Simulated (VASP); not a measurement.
## A VASP study of CdSe (Cadmoselite) (optB86b-vdW): structure first, properties next

Aim: relax CdSe (Cadmoselite) with optB86b-vdW, compute its properties on that cell and hold them against experiment. The steps: full relaxation (optB86b-vdW), second relaxation, density, ELF and potential (optB86b-vdW), band structure (optB86b-vdW), density of states (optB86b-vdW), vibrations at Γ (optB86b-vdW), independent-particle dielectric function (optB86b-vdW), band structure (optB86b-vdW + SOC), band structure (HSE06) and bands along the symmetry lines (TB-mBJ). The start is a cell from a database of measured crystal structures.

Calculated with VASP 6.6.1; optB86b-vdW; plane waves and PAW (Cd, Se), in the first sound run; inputs show where later runs differ.

Experimental background.

For CdSe, wurtzite (bulk CdSe powder, reprocessed earlier synchrotron data), “PDFgetX3: A rapid and highly automatable program for processing powder diffraction data into total scattering pair distribution functions” (2012, arxiv:1211.7126) gives, by X-ray total scattering PDF refinement: lattice constant a (hexagonal a, PDFgetX3 refinement) 4.2996 Å [bulk sample; PDF refinement value without reported uncertainty; measurement temperature …]; lattice constant c (hexagonal c, PDFgetX3 refinement) 7.0113 Å [bulk sample; PDF refinement value without reported uncertainty; measurement temperature …].

Report form: the programs' logs are mostly left out.

## 1. Starting point

Before any relaxation, the start is as follows. The structure is hexagonal, space group P6_3mc (No. 186). The conventional cell has a = 4.299 Å, b = 4.299 Å, c = 7.010 Å, α = 90.00°, β = 90.00°, γ = 120.00°. Cd has 4 Se at 2.63 to 2.64 Å nearest. Nearest to Se lie 4 Cd at 2.63 to 2.64 Å. Farther neighbours and most contacts between anions are not listed.

Structure file:

```cif
data_structure
_symmetry_space_group_name_H-M 'P 1'
_symmetry_Int_Tables_number 1
_cell_length_a 4.2990
_cell_length_b 4.2990
_cell_length_c 7.0100
_cell_angle_alpha 90.000
_cell_angle_beta 90.000
_cell_angle_gamma 120.000
_cell_volume 112.20
loop_
_atom_site_label
_atom_site_type_symbol
_atom_site_fract_x
_atom_site_fract_y
_atom_site_fract_z
_atom_site_occupancy
Cd1 Cd 0.33333 0.66667 0.00000 1
Cd2 Cd 0.66667 0.33333 0.50000 1
Se3 Se 0.33333 0.66667 0.37679 1
Se4 Se 0.66667 0.33333 0.87679 1
```

## 2. Full relaxation (optB86b-vdW)

The start need not lie at this functional's minimum. ISIF = 3 frees volume, shape and positions, and EDIFFG sets the threshold on forces and stress at which the search stops. optB86b-vdW pairs nonlocal correlation with a less repulsive exchange of B86b form. LUSE_VDW switches on a nonlocal correlation term for dispersion.

Contents of INCAR:

```
SYSTEM = CdSe
PREC = Accurate
ENCUT = 400
EDIFF = 1E-06
NELM = 100
ISMEAR = 0
SIGMA = 0.05
LREAL = .FALSE.
ALGO = Normal
GGA = MK
AGGAC = 0
LUSE_VDW = .TRUE.
PARAM1 = 0.1234
PARAM2 = 1
LASPH = .TRUE.
NBANDS = 24
LORBIT = 11
LWAVE = .FALSE.
LCHARG = .FALSE.
KPAR = 4
IBRION = 2
NSW = 60
ISIF = 3
EDIFFG = -0.01
```

Contents of POSCAR:

```
CdSe
1.0
    4.2990000000      0.0000000000      0.0000000000
   -2.1495000000      3.7230432109      0.0000000000
    0.0000000000      0.0000000000      7.0100000000
Cd Se
2 2
Direct
    0.3333333333      0.6666666667      0.0000000000
    0.6666666667      0.3333333333      0.5000000000
    0.3333333333      0.6666666667      0.3767900000
    0.6666666667      0.3333333333      0.8767900000
```

Contents of KPOINTS:

```
Automatic mesh
0
Gamma
6 6 3
0 0 0
```

The projector-augmented-wave data sets are Cd and Se (PBE family, release 64).

On the command line:

```sh
$ mpirun -np 4 vasp_std
```

Run time: 6.1 min. Hardware: 4 MPI ranks of AMD EPYC 7R13 (Zen 3), shared host; peak memory 1.6 GiB.

The gap is read on the k-mesh alone, so it is an upper bound where the band edges lie off the mesh. The PAW data sets were made with PBE, which is usual practice but a small mismatch for other functionals. The run keeps the 12 symmetry operations of its start, so it cannot find a distortion of lower symmetry.

The steps of the relaxation:

| step | energy less that of the first step (eV) | largest force (eV/Å) | pressure (GPa) | volume (Å³) |
| --- | --- | --- | --- | --- |
| 1 | 0.0000 | 0.0404 | 1.58 | 112.20 |
| 2 | -0.0137 | 0.0091 | -0.54 | 116.75 |
| 3 | -0.0159 | 0.0168 | -0.01 | 115.48 |
| 4 | -0.0159 | 0.0175 | 0.00 | 115.42 |
| 5 | -0.0159 | 0.0134 | 0.03 | 115.41 |
| 6 | -0.0160 | 0.0016 | 0.03 | 115.40 |
| 7 | -0.0160 | 0.0217 | 0.04 | 115.38 |
| 8 | -0.0161 | 0.0062 | 0.04 | 115.40 |
| 9 | -0.0161 | 0.0009 | -0.03 | 115.54 |

| conventional cell, symmetrised | before | after | change |
| --- | --- | --- | --- |
| a (Å) | 4.299 | 4.336 | +0.9 % |
| b (Å) | 4.299 | 4.336 | +0.9 % |
| c (Å) | 7.010 | 7.096 | +1.2 % |
| volume (Å³/atom) | 28.05 | 28.88 | +3.0 % |

Final coordinates:

```cif
data_structure
_symmetry_space_group_name_H-M 'P 1'
_symmetry_Int_Tables_number 1
_cell_length_a 4.3360
_cell_length_b 4.3360
_cell_length_c 7.0961
_cell_angle_alpha 90.000
_cell_angle_beta 90.000
_cell_angle_gamma 120.000
_cell_volume 115.54
loop_
_atom_site_label
_atom_site_type_symbol
_atom_site_fract_x
_atom_site_fract_y
_atom_site_fract_z
_atom_site_occupancy
Cd1 Cd 0.33333 0.66667 0.00096 1
Cd2 Cd 0.66667 0.33333 0.50096 1
Se3 Se 0.33333 0.66667 0.37583 1
Se4 Se 0.66667 0.33333 0.87583 1
```

A gap read on the k-mesh alone can miss the band edges.

Numbers from this step:

| Item | Value |
| --- | --- |
| electrons | 36 |
| bands | 24 |
| irreducible k-points | 14 |
| symmetry operations | 12 |
| free energy (TOTEN) | -1.343 eV |
| Fermi energy | 0.9121 eV |
| pressure | -0.03375 GPa |
| metallic | no |
| valence top at k | 0, 0, 0 |
| conduction bottom at k | 0, 0, 0 |
| least direct gap at k | 0, 0, 0 |
| SCF cycles over all ionic steps | 59 |
| gap on the k-mesh | 0.4872 eV |
| least direct gap on the k-mesh | 0.4872 eV |

It ends with a largest force of 0.001 eV/Å and a pressure of -0.03 GPa. The volume lies +3.0 % from that of the database's start.

## 3. Second relaxation

A relaxation keeps the plane waves of the cell it began with, so it is repeated from the new cell, on a basis made for it.

INCAR is that of step 2.

Contents of POSCAR:

```
CdSe
1.0
    4.3360081494      0.0000000000      0.0000000000
   -2.1680040747      3.7550932084      0.0000000000
    0.0000000000      0.0000000000      7.0960939201
Cd Se
2 2
Direct
    0.3333333333      0.6666666667      0.0009583298
    0.6666666667      0.3333333333      0.5009583298
    0.3333333333      0.6666666667      0.3758316702
    0.6666666667      0.3333333333      0.8758316702
```

KPOINTS is that of step 2.

On the command line:

```sh
$ mpirun -np 4 vasp_std
```

Run time: 57 s. Hardware: 4 MPI ranks; peak memory 1.6 GiB.

Little changed from the start: no atom moved by 0.005 Å and no cell edge by 0.1 %.

Numbers from this step:

* free energy (TOTEN): -1.351 eV
* Fermi energy: 0.9123 eV
* pressure: -0.001951 GPa
* SCF cycles over all ionic steps: 13

It ends with a largest force of 0.001 eV/Å and a pressure of 0.00 GPa. The volume moved by under 0.01 %: the run met its threshold at the first step.

## 4. Density, ELF and potential (optB86b-vdW)

The relaxed cell gets a fresh self-consistent run, on a basis set for its own volume, to fix the density and to check the remaining stress.

Changes to INCAR since step 3:

```diff
@@ -18,7 +18,5 @@
 LWAVE = .FALSE.
-LCHARG = .FALSE.
-KPAR = 4
-IBRION = 2
-NSW = 60
-ISIF = 3
-EDIFFG = -0.01
+LCHARG = .TRUE.
+ISIF = 2
+LELF = .TRUE.
+LVHAR = .TRUE.
```

POSCAR is that of step 3.

KPOINTS is that of step 3.

On the command line:

```sh
$ mpirun -np 4 vasp_std
```

It took 35 s on 4 MPI ranks; peak memory 0.85 GiB; 2.1 min of CPU time.

Numbers from this step:

```
SCF cycles : 13
```

Valence electrons inside each PAW sphere by angular momentum. Sphere charges, by row:

| atom | s (e) | p (e) | d (e) | tot (e) |
| --- | --- | --- | --- | --- |
| Cd1 | 0.444 | 0.301 | 9.55 | 10.29 |
| Cd2 | 0.444 | 0.301 | 9.55 | 10.29 |
| Se3 | 1.449 | 2.375 | 0.02 | 3.845 |
| Se4 | 1.449 | 2.375 | 0.02 | 3.845 |

ELF in the ac plane at fractional y = 0.333, with atoms of Cd and Se within 0.2 Å of it. It is the smooth field of the valence electrons, not physical close to the nuclei.

Values, 22 rows by 14 columns, each cell a mean:
```
0.26 0.17 0.17 0.17 0.22 0.48 0.75 0.85 0.83 0.80 0.82 0.85 0.80 0.59
0.34 0.18 0.15 0.17 0.27 0.60 0.81 0.85 0.75 0.62 0.70 0.83 0.84 0.70
0.40 0.18 0.12 0.16 0.32 0.66 0.83 0.82 0.67 0.46 0.59 0.80 0.84 0.75
0.40 0.16 0.08 0.13 0.32 0.64 0.80 0.83 0.77 0.68 0.73 0.82 0.82 0.72
0.32 0.12 0.05 0.09 0.25 0.54 0.74 0.83 0.85 0.85 0.85 0.84 0.77 0.63
0.19 0.06 0.02 0.04 0.14 0.37 0.58 0.74 0.81 0.83 0.82 0.76 0.63 0.45
0.09 0.03 0.02 0.02 0.07 0.18 0.29 0.39 0.43 0.44 0.44 0.41 0.32 0.22
0.07 0.04 0.02 0.03 0.06 0.12 0.17 0.19 0.20 0.21 0.21 0.19 0.18 0.14
0.11 0.09 0.09 0.09 0.10 0.15 0.19 0.25 0.23 0.18 0.21 0.26 0.21 0.16
0.16 0.20 0.24 0.22 0.17 0.17 0.23 0.23 0.09 0.03 0.06 0.19 0.26 0.18
0.23 0.35 0.43 0.39 0.27 0.19 0.24 0.17 0.03 0.00 0.01 0.12 0.25 0.19
0.35 0.53 0.61 0.57 0.41 0.23 0.22 0.20 0.05 0.01 0.03 0.15 0.24 0.19
0.46 0.63 0.68 0.65 0.52 0.29 0.19 0.24 0.19 0.14 0.17 0.24 0.20 0.22
0.53 0.66 0.70 0.68 0.58 0.36 0.20 0.20 0.26 0.29 0.28 0.22 0.18 0.27
0.52 0.62 0.65 0.63 0.55 0.36 0.21 0.16 0.18 0.20 0.19 0.16 0.18 0.29
0.42 0.52 0.57 0.54 0.46 0.30 0.17 0.11 0.11 0.13 0.12 0.11 0.14 0.24
0.26 0.35 0.40 0.37 0.29 0.17 0.09 0.05 0.04 0.04 0.04 0.04 0.07 0.13
0.13 0.18 0.20 0.19 0.14 0.08 0.04 0.02 0.02 0.02 0.02 0.02 0.03 0.06
0.09 0.12 0.13 0.13 0.10 0.07 0.05 0.06 0.07 0.08 0.08 0.06 0.05 0.06
0.12 0.15 0.17 0.16 0.13 0.12 0.15 0.25 0.32 0.37 0.34 0.27 0.18 0.12
0.16 0.17 0.19 0.18 0.16 0.20 0.34 0.55 0.63 0.66 0.65 0.58 0.41 0.23
0.19 0.17 0.19 0.18 0.18 0.31 0.56 0.76 0.80 0.81 0.80 0.78 0.64 0.39
```
Columns run along a (4.3 Å), rows up along c (7.1 Å). Atoms in or near the plane, at fractional coordinates: Cd at (0.67, 0.50), Se at (0.67, 0.88).

Valence density in the ac plane at fractional y = 0.333, with atoms of Cd and Se within 0.2 Å of it. It is the smooth field of the valence electrons, not physical close to the nuclei.

Ten steps, logarithmic in the rise over the least value, from '_' (-0.1 e/Å³) to '@' (8.8 e/Å³), each cell a mean:
```
::::::::::--====++++++++==--
--::::::::--==++==--==++==--
::::::::::--==++==__--++==--
::::::::::--==++======++==--
::::..::::::--==++++++==----
::......::::----========--::
::........::::----------::::
::........::::--======--::::
::::....::::--==**##**++--::
::::::::::::==**%%@@%%##==--
::::::::::--==##@@@@@@%%++--
--::--------==##%%@@@@##++--
--------------++######**==--
----------------==++====--::
::------::::::::::----::::::
::::::::::::::::::::::::::::
::::::::::::::............::
::::::::::::................
::::::::::::................
::::::::::::::::::::::::::::
::::::::::::::::--------::::
::::--::::::----========----
```
Columns run along a (4.3 Å), rows up along c (7.1 Å). Atoms in or near the plane, at fractional coordinates: Cd at (0.67, 0.50), Se at (0.67, 0.88).

Electrostatic potential energy in the ac plane at fractional y = 0.333, with atoms of Cd and Se within 0.2 Å of it. With pseudopotentials it is smooth inside the atoms' cores, unlike the true potential.

Values in eV, 22 rows by 14 columns, each cell a mean:
```
  1   0   0   0   1   1  -2 -16 -34 -42 -38 -22  -4   1
  2   1   1   1   2   0  -6 -33 -41 -34 -39 -39 -12  -1
  2   3   3   3   3   0  -8 -39 -38 -19 -32 -42 -17  -1
  3   4   4   4   3   1  -5 -31 -41 -38 -41 -37 -11   0
  4   4   4   4   4   3   0 -13 -30 -38 -33 -18  -3   2
  4   5   5   5   4   4   2  -1  -5  -8  -6  -2   1   3
  4   5   5   5   4   4   3   1  -1  -2  -1   0   2   3
  4   4   5   4   4   3   1  -2  -5  -7  -6  -3   1   3
  3   4   4   4   4   2  -2  -8 -11 -12 -11  -9  -4   1
  3   4   4   4   3   0  -6 -11 -13 -14 -13 -12  -8  -1
  2   3   4   3   2  -1  -7 -12 -14 -14 -14 -13  -9  -3
  2   2   2   2   2  -1  -7 -12 -13 -14 -14 -12  -8  -2
  2   2   1   1   2   0  -3 -10 -12 -12 -12 -10  -5   0
  2   1   1   1   2   2   0  -4  -8  -9  -8  -5  -1   2
  3   2   2   2   3   3   3   1   0  -1  -1   1   2   3
  4   3   3   3   3   4   4   3   3   2   3   3   4   4
  4   4   4   4   4   4   4   4   4   4   4   4   4   4
  4   4   4   4   4   4   4   5   4   4   4   4   4   4
  4   3   3   3   3   4   4   4   5   5   5   4   4   4
  3   2   1   2   2   3   4   4   4   4   4   4   4   4
  2   1   0   0   1   3   3   2   1   1   1   2   3   3
  1   0  -1  -1   1   2   1  -1  -6 -10  -8  -2   1   2
```
Columns run along a (4.3 Å; values clipped at the 3rd and 97th percentile), rows up along c (7.1 Å). Atoms in or near the plane, at fractional coordinates: Cd at (0.67, 0.50), Se at (0.67, 0.88).

In this run the pressure is 0.00 GPa, small enough to go on.

## 5. Band structure (optB86b-vdW)

Levels along the symmetry lines show where the bands peak and cross; KPOINTS_OPT computes them in the converged potential.

Changes to INCAR since step 4:

```diff
@@ -15,8 +15,6 @@
 LASPH = .TRUE.
-NBANDS = 24
+NBANDS = 32
 LORBIT = 11
 LWAVE = .FALSE.
-LCHARG = .TRUE.
-ISIF = 2
-LELF = .TRUE.
-LVHAR = .TRUE.
+LCHARG = .FALSE.
+KPAR = 4
```

POSCAR is that of step 4.

KPOINTS is that of step 4.

Contents of KPOINTS_OPT:

```
Line mode
16
Line-mode
Reciprocal
  0.00000000   0.00000000   0.00000000 GAMMA
  0.50000000   0.00000000   0.00000000 M

  0.50000000   0.00000000   0.00000000 M
  0.33333333   0.33333333   0.00000000 K

  0.33333333   0.33333333   0.00000000 K
  0.00000000   0.00000000   0.00000000 GAMMA

  0.00000000   0.00000000   0.00000000 GAMMA
  0.00000000   0.00000000   0.50000000 A

  0.00000000   0.00000000   0.50000000 A
  0.50000000   0.00000000   0.50000000 L

  0.50000000   0.00000000   0.50000000 L
  0.33333333   0.33333333   0.50000000 H

  0.33333333   0.33333333   0.50000000 H
  0.00000000   0.00000000   0.50000000 A

  0.50000000   0.00000000   0.50000000 L
  0.50000000   0.00000000   0.00000000 M

  0.33333333   0.33333333   0.00000000 K
  0.33333333   0.33333333   0.50000000 H
```

On the command line:

```sh
$ mpirun -np 4 vasp_std
```

Run time: 3.4 min. Hardware: 4 MPI ranks; peak memory 1.6 GiB; 13 min of CPU time.

Spin-orbit coupling is off here; it would split degenerate levels, and it lifts a valence top of Se p states by about 0.1 eV.

This step gave:

```
bands                             : 32
Fermi energy                      : 0.9301 eV
pressure                          : -0.006236 GPa
least gap on mesh and path        : 0.4874 eV
least direct gap on mesh and path : 0.4875 eV
```

The electronic bands at the labelled points (eV, zero at the valence-band top; v1 is the highest filled band, c1 the lowest empty one):

| point | v4 | v3 | v2 | v1 | c1 | c2 | c3 | c4 |
| --- | --- | --- | --- | --- | --- | --- | --- | --- |
| Γ | -0.73 | -0.06 | 0.00 | 0.00 | 0.49 | 2.11 | 5.80 | 5.80 |
| 0.53 of the way | -2.23 | -1.36 | -0.57 | -0.41 | 2.53 | 3.40 | 5.04 | 5.76 |
| M | -2.57 | -1.78 | -1.29 | -0.72 | 3.07 | 3.26 | 4.68 | 5.94 |
| 0.53 of the way | -2.62 | -2.11 | -1.44 | -1.26 | 3.83 | 4.23 | 4.43 | 5.96 |
| K | -2.94 | -1.82 | -1.82 | -1.62 | 4.16 | 4.60 | 4.60 | 6.88 |
| 0.47 of the way | -2.45 | -1.74 | -0.76 | -0.69 | 3.01 | 4.09 | 5.05 | 5.19 |
| Γ | -0.73 | -0.06 | 0.00 | 0.00 | 0.49 | 2.11 | 5.80 | 5.80 |
| 0.47 of the way | -0.64 | -0.64 | -0.10 | -0.10 | 1.49 | 2.19 | 5.68 | 5.88 |
| A | -0.38 | -0.38 | -0.38 | -0.38 | 2.24 | 2.24 | 5.74 | 5.74 |
| 0.47 of the way | -1.30 | -1.30 | -0.82 | -0.82 | 3.23 | 3.23 | 4.91 | 4.91 |
| L | -1.33 | -1.33 | -1.29 | -1.29 | 2.82 | 2.82 | 4.79 | 4.79 |
| 0.53 of the way | -1.97 | -1.97 | -1.14 | -1.14 | 3.36 | 3.36 | 5.26 | 5.26 |
| H | -2.35 | -2.35 | -1.09 | -1.09 | 3.62 | 3.62 | 5.69 | 5.69 |
| 0.47 of the way | -1.39 | -1.39 | -1.23 | -1.23 | 3.57 | 3.57 | 4.97 | 4.97 |
| A | -0.38 | -0.38 | -0.38 | -0.38 | 2.24 | 2.24 | 5.74 | 5.74 |
| jump to L | -1.33 | -1.33 | -1.29 | -1.29 | 2.82 | 2.82 | 4.79 | 4.79 |
| 0.47 of the way | -2.06 | -1.62 | -1.10 | -0.92 | 2.65 | 3.26 | 5.03 | 5.08 |
| M | -2.57 | -1.78 | -1.29 | -0.72 | 3.07 | 3.26 | 4.68 | 5.94 |
| jump to K | -2.94 | -1.82 | -1.82 | -1.62 | 4.16 | 4.60 | 4.60 | 6.88 |
| 0.47 of the way | -2.80 | -1.83 | -1.49 | -1.49 | 4.18 | 4.18 | 4.56 | 6.36 |
| H | -2.35 | -2.35 | -1.09 | -1.09 | 3.62 | 3.62 | 5.69 | 5.69 |

Of the projections kept (Cd, Se), the largest for each band there; the rest of the weight can lie on other orbitals:

| point | v4 | v3 | v2 | v1 | c1 | c2 | c3 | c4 |
| --- | --- | --- | --- | --- | --- | --- | --- | --- |
| Γ | Se 0.81 | Se 0.82 | Se 0.83 | Se 0.83 | Cd 0.59 | Cd 0.67 | Cd 0.77 | Cd 0.77 |
| M | Se 0.75 | Se 0.81 | Se 0.77 | Se 0.81 | Cd 0.53 | Cd 0.68 | Se 0.57 | Se 0.63 |
| K | Se 0.78 | Se 0.77 | Se 0.77 | Se 0.77 | Cd 0.64 | Se 0.57 | Se 0.57 | Se 0.79 |
| Γ | Se 0.81 | Se 0.82 | Se 0.83 | Se 0.83 | Cd 0.59 | Cd 0.67 | Cd 0.77 | Cd 0.77 |
| A | Se 0.81 | Se 0.81 | Se 0.81 | Se 0.81 | Cd 0.52 | Cd 0.52 | Se 0.58 | Se 0.58 |
| L | Se 0.79 | Se 0.79 | Se 0.80 | Se 0.80 | Cd 0.64 | Cd 0.64 | Cd 0.61 | Cd 0.61 |

The path finds the gap of the mesh within 0.02 eV, so the mesh comes close to both band edges.

## 6. Density of states (optB86b-vdW)

A density of states needs more k-points than a total energy; ISMEAR = -5 takes tetrahedra, and LORBIT projects the states on the PAW spheres. The mesh is finer than in the run before.

Changes to INCAR since step 5:

```diff
@@ -5,3 +5,3 @@
 NELM = 100
-ISMEAR = 0
+ISMEAR = -5
 SIGMA = 0.05
@@ -20 +20,2 @@
 KPAR = 4
+NEDOS = 2001
```

POSCAR is that of step 5.

Contents of KPOINTS:

```
Automatic mesh
0
Gamma
9 9 5
0 0 0
```

On the command line:

```sh
$ mpirun -np 4 vasp_std
```

Elapsed: 2 min, on 4 MPI ranks; peak memory 1.8 GiB; 7.9 min of CPU time.

This step gave:

* irreducible k-points: 36
* free energy (TOTEN): -1.359 eV
* Fermi energy: 0.6494 eV
* pressure: -0.01228 GPa
* gap on the k-mesh: 0.4893 eV
* least direct gap on the k-mesh: 0.4893 eV

The density of states has structure finer than the step of the table below, so its rows give means over 0.5 eV, whole bins alone (the curve runs from -12.0 to 6.33 eV). Peaks (eV: height): total -7.77: 58.7, -7.55: 59.9, -3.94: 8.05; Se p -7.77: 1.32, -3.94: 2.15, -1.05: 3.31, 5.03: 0.782; Cd s -3.94: 1.73, 3.44: 0.709, 5.10: 0.433; Cd p -1.05: 0.434, 3.44: 0.178, 5.10: 0.567, 6.26: 1.07; Cd d -7.77: 53.0, -7.55: 56.3.

States under -12.0 eV and over 6.3 eV are left out. Table of density of states by energy, zero at the valence-band top; means over each step; values in states/eV/cell:

| energy (eV) | total | Se p | Cd s | Cd p | Cd d |
| --- | --- | --- | --- | --- | --- |
| -8.5 | 0 | 0 | 0 | 0 | 0 |
| -8.0 | 7.94 | 0.179 | 0.00381 | 0.00469 | 7.16 |
| -7.5 | 28.6 | 0.230 | 0.0365 | 0.0102 | 26.4 |
| -7.0 | 3.39 | 0.00900 | 0.00856 | 0.00670 | 3.02 |
| -6.5 | 0 | 0 | 0 | 0 | 0 |
| -6.0 | 0 | 0 | 0 | 0 | 0 |
| -5.5 | 0 | 0 | 0 | 0 | 0 |
| -5.0 | 0 | 0 | 0 | 0 | 0 |
| -4.5 | 0.00237 | 6.3e-4 | 3.8e-4 | 6.2e-5 | 0 |
| -4.0 | 3.78 | 1.00 | 0.787 | 0.0420 | 0.0914 |
| -3.5 | 2.31 | 0.612 | 0.427 | 0.0351 | 0.106 |
| -3.0 | 0.902 | 0.246 | 0.134 | 0.0204 | 0.0548 |
| -2.5 | 1.98 | 0.668 | 0.101 | 0.117 | 0.0804 |
| -2.0 | 3.14 | 1.18 | 0.0801 | 0.205 | 0.131 |
| -1.5 | 4.01 | 1.67 | 0.0505 | 0.259 | 0.190 |
| -1.0 | 5.33 | 2.43 | 0.0266 | 0.309 | 0.306 |
| -0.5 | 2.21 | 1.09 | 0.00297 | 0.100 | 0.159 |
| 0.0 | 0.282 | 0.148 | 4.9e-5 | 0.00872 | 0.0241 |
| 0.5 | 8.3e-4 | 1.0e-4 | 1.8e-4 | 0 | 0 |
| 1.0 | 0.0164 | 0.00260 | 0.00350 | 1.3e-4 | 6.8e-5 |
| 1.5 | 0.0833 | 0.0167 | 0.0160 | 0.00155 | 0.00128 |
| 2.0 | 0.223 | 0.0467 | 0.0415 | 0.00591 | 0.00263 |
| 2.5 | 0.809 | 0.133 | 0.159 | 0.0331 | 0.00692 |
| 3.0 | 2.40 | 0.330 | 0.469 | 0.120 | 0.0255 |
| 3.5 | 2.88 | 0.406 | 0.588 | 0.143 | 0.0446 |
| 4.0 | 1.28 | 0.221 | 0.262 | 0.0532 | 0.0229 |
| 4.5 | 0.654 | 0.108 | 0.0835 | 0.0352 | 0.0188 |
| 5.0 | 4.35 | 0.536 | 0.289 | 0.403 | 0.132 |
| 5.5 | 2.60 | 0.328 | 0.143 | 0.281 | 0.0714 |
| 6.0 | 2.06 | 0.179 | 0.0413 | 0.328 | 0.0451 |

The gap on this mesh is 0.49 eV. In the top eV of the valence band the largest shares in the PAW spheres are Se p 48 % and Cd d 7 %. The rest lies in smaller channels or between the spheres.

[end of part 1 of 3]

[Lines on the potential files, build, host, timing and source positions are cut from VASP's logs without a mark.]

[Logs are printed without paths, hosts, clocks, repeated set-up lines and the standing remarks that a program may print on its own settings, such as how far it seeks lower states.]

[Hosts, paths, dates, database ids (printed as entryN), source tags and the programs' standing remarks are cut or masked in the printed files.]

[A measured line is paired with the nearest computed mode of its activity, which favours agreement.]

[In band tables of VASP the shares of atoms and orbitals are scaled to a sum of 1 inside the atoms' spheres.]
